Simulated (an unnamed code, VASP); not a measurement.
# Cross-check of TeF6 (Pnma) between VASP and the unnamed code, part 3 of 3

Aim: how closely do two programs agree when they are given the same cell, functional and k mesh? Of the first pair: The structure shown is the start of the unnamed-code relaxation below; VASP solves that cell, so the two are compared at the walk's first step.

VASP 6.6.1 and the unnamed code.

So far. Step 3 (VASP: single point, PBE, start cell, pair 1): The run ends at a pressure of 6.41 GPa, with forces up to 0.82 eV/Å.

## Step 6: VASP: single point, PBE, relaxed cell, pair 2

Level of this step: PBE; plane waves and PAW (Te, F) (VASP).

The same cell, functional, mesh and smearing now go to VASP, with its own data sets.

Input file INCAR:

```
SYSTEM = TeF6
PREC = Accurate
ENCUT = 600
EDIFF = 1E-06
NELM = 120
ISMEAR = -1
SIGMA = 0.01
LREAL = .FALSE.
ALGO = Normal
GGA = PE
NBANDS = 116
LORBIT = 11
LWAVE = .FALSE.
LCHARG = .FALSE.
ISIF = 2
LASPH = .TRUE.
GGA_COMPAT = .FALSE.
EFERMI = MIDGAP
KPAR = 4
```

Input file POSCAR:

```
TeF6
1.0
   10.5953587640      0.0000000000      0.0000000000
    0.0000000000      9.5351285878      0.0000000000
    0.0000000000      0.0000000000      5.5592773784
Te F
4 24
Direct
    0.6348509490      0.7500000000      0.5877868541
    0.8651490510      0.2500000000      0.0877868541
    0.3651490510      0.2500000000      0.4122131459
    0.1348509490      0.7500000000      0.9122131459
    0.2658300451      0.3881733690      0.5548272540
    0.2341699549      0.6118266310      0.0548272540
    0.7341699549      0.8881733690      0.4451727460
    0.7658300451      0.1118266310      0.9451727460
    0.0288480308      0.7500000000      0.1797266930
    0.4711519692      0.2500000000      0.6797266930
    0.9711519692      0.2500000000      0.8202733070
    0.5288480308      0.7500000000      0.3202733070
    0.2408378881      0.7500000000      0.6444903844
    0.2591621119      0.2500000000      0.1444903844
    0.7591621119      0.2500000000      0.3555096156
    0.7408378881      0.7500000000      0.8555096156
    0.0356465566      0.8881575560      0.7691032970
    0.4643534434      0.1118424440      0.2691032970
    0.9643534434      0.3881575560      0.2308967030
    0.5356465566      0.6118424440      0.7308967030
    0.9643534434      0.1118424440      0.2308967030
    0.5356465566      0.8881575560      0.7308967030
    0.0356465566      0.6118424440      0.7691032970
    0.4643534434      0.3881575560      0.2691032970
    0.2341699549      0.8881733690      0.0548272540
    0.2658300451      0.1118266310      0.5548272540
    0.7658300451      0.3881733690      0.9451727460
    0.7341699549      0.6118266310      0.4451727460
```

Input file KPOINTS:

```
Automatic mesh
0
Gamma
3 3 6
0 0 0
```

The projector-augmented-wave data sets are Te and F (PBE family, release 64).

The run is started by

```bash
$ mpirun -np 4 vasp_std
```

The log of the run:

```text
[banner, memory and clock lines left out]
running    4 mpi-ranks, on    1 nodes
[...]
[... a notice as in an earlier step ...]

 LDA part: xc-table for (Slater+PW92), standard interpolation
 POSCAR, INCAR and KPOINTS ok, starting setup
[...]
entering main loop
       N       E                     dE             d eps       ncg     rms          rms(c)
DAV:   1     0.174311963147E+04    0.17431E+04   -0.10951E+05  3808   0.168E+03
DAV:   2     0.809409229409E+01   -0.17350E+04   -0.17050E+04  4580   0.388E+02
DAV:   3    -0.130727428541E+03   -0.13882E+03   -0.13780E+03  4264   0.116E+02
DAV:   4    -0.132691612160E+03   -0.19642E+01   -0.19555E+01  4200   0.152E+01
[...]
DAV:  14    -0.112436318358E+03   -0.24159E-05   -0.21734E-06  2764   0.628E-03    0.244E-02
DAV:  15    -0.112436321137E+03   -0.27797E-05   -0.63351E-07  2048   0.375E-03    0.126E-03
DAV:  16    -0.112436321274E+03   -0.13697E-06   -0.10840E-07  2024   0.139E-03
   1 F= -.11243632E+03 E0= -.11243632E+03  d E =0.000000E+00
```

From OUTCAR (step 6):

```text
  Total       -0.2185862     -0.3083510     -0.2506016      0.0000000      0.0000000      0.0000000
  in kB       -0.6235522     -0.8796205     -0.7148812      0.0000000      0.0000000      0.0000000
  external PRESSURE =      -0.7393513 kB  Pullay stress =       0.0000000 kB

 POSITION                                       TOTAL-FORCE (eV/Angst)
 -----------------------------------------------------------------------------------
      6.72647      7.15135      3.26767         0.000183      0.000000      0.000091
      9.16656      2.38378      0.48803        -0.000183      0.000000      0.000091
      3.86889      2.38378      2.29161        -0.000183      0.000000     -0.000091
      1.42879      7.15135      5.07125         0.000183      0.000000     -0.000091
      2.81656      3.70128      3.08444        -0.037328      0.044841      0.026889
      2.48111      5.83385      0.30480         0.037328     -0.044841      0.026889
      7.77879      8.46885      2.47484         0.037328      0.044841     -0.026889
      8.11424      1.06628      5.25448        -0.037328     -0.044841     -0.026889
      0.30566      7.15135      0.99915        -0.040856      0.000000      0.050707
      4.99202      2.38378      3.77879         0.040856      0.000000      0.050707
     10.28970      2.38378      4.56013         0.040856      0.000000     -0.050707
      5.60333      7.15135      1.78049        -0.040856      0.000000     -0.050707
      2.55176      7.15135      3.58290         0.038827      0.000000     -0.050396
      2.74592      2.38378      0.80326        -0.038827      0.000000     -0.050396
[...]
-----------------------------------------------------------------------------------
    total drift:                                0.000000     -0.000000      0.000000

  FREE ENERGIE OF THE ION-ELECTRON SYSTEM (eV)
  ---------------------------------------------------
  free  energy   TOTEN  =      -112.4363212742 eV

  energy  without entropy=     -112.4363212742  energy(sigma->0) =     -112.43632127

[... 1 part as in an earlier step ...]

[... 2 further parts left out ...]
[key lines of the parts left out:]
E-fermi :  -2.7492
```

The run ends at a pressure of -0.07 GPa, with forces up to 0.065 eV/Å.

## Step 7: Comparison

What differs besides the data sets and the points named for the pairs above, as far as they apply: the data sets hold 232 valence electrons in the unnamed code (on its default PAW (the set named soft_2) files) and 192 in VASP; the cutoff is 420 eV in the unnamed code and 600 eV in VASP; the unnamed code's pressure holds a Pulay correction, VASP's none. Total energies have different zeros and are not compared.

Compared:

| quantity | unnamed code | VASP | difference |
| --- | --- | --- | --- |
| pressure (GPa) | 0.03 | -0.07 | +0.11 |
| gap on the k mesh (eV) | 4.639 | 4.556 | +0.083 |

Forces on 9 of the 28 atoms, those with the largest forces and the largest differences (eV/Å; atoms numbered as in POSCAR):

| atom | unnamed code x, y, z | VASP x, y, z |
| --- | --- | --- |
| F9 | -0.002, 0.000, 0.001 | -0.041, 0.000, 0.051 |
| F10 | 0.002, 0.000, 0.001 | 0.041, 0.000, 0.051 |
| F11 | 0.002, 0.000, -0.001 | 0.041, 0.000, -0.051 |
| F12 | -0.002, 0.000, -0.001 | -0.041, 0.000, -0.051 |
| F18 | 0.002, 0.000, -0.001 | 0.038, -0.045, -0.027 |
| F19 | 0.002, 0.000, 0.001 | 0.038, 0.045, 0.027 |
| F20 | -0.002, 0.000, 0.001 | -0.038, -0.045, 0.027 |
| F21 | 0.002, 0.000, 0.001 | 0.038, -0.045, 0.027 |
| F23 | -0.002, 0.000, -0.001 | -0.038, -0.045, -0.027 |

The forces differ by 34 meV/Å r.m.s., where the r.m.s. force is 0.001 eV/Å in the unnamed code and 0.035 eV/Å in VASP: the atoms lie near their places of rest in the unnamed code, so a percentage would say little (all taken over all components). A gap on the mesh is an upper bound, since the band edges may lie between its points.

## Step 8: What came out

```json
{"r.m.s. force difference (single point, PBE, start cell, pair 1)": "13 % of the r.m.s. force", "r.m.s. force difference (single point, PBE, relaxed cell, pair 2)": "34 meV/Å", "difference in gap on the k mesh (single point, PBE, relaxed cell, pair 2)": "0.083 eV"}
```

The r.m.s. force difference is 13 % of the r.m.s. force (single point, PBE, start cell, pair 1), beyond the 3 % picked in this series as the mark of a large difference. The data sets hold unlike numbers of valence electrons (232 in the unnamed code and 192 in VASP), so part of the differences may come from the potentials. What causes the difference of the single point, PBE, start cell, pair 1 pair stays open here. By the marks of this series, far apart in the single point, PBE, relaxed cell, pair 2 pair: the r.m.s. force difference, 34 meV/Å and the difference in gap on the k mesh, 0.083 eV. What causes the difference of the single point, PBE, relaxed cell, pair 2 pair stays open here. Such differences can come from data sets, numerical settings and the points named under the comparisons, not from the functional's error against experiment.

[Lines on the potential files, build, host, timing and source positions are cut from VASP's logs without a mark.]

[Logs are printed without paths, hosts, clocks, repeated set-up lines and the standing remarks that a program may print on its own settings, such as how far it seeks lower states.]

[Hosts, paths, dates, database ids (printed as entryN), source tags and the programs' standing remarks are cut or masked in the printed files.]

[VASP runs that did not converge can be left out without a line of their own.]
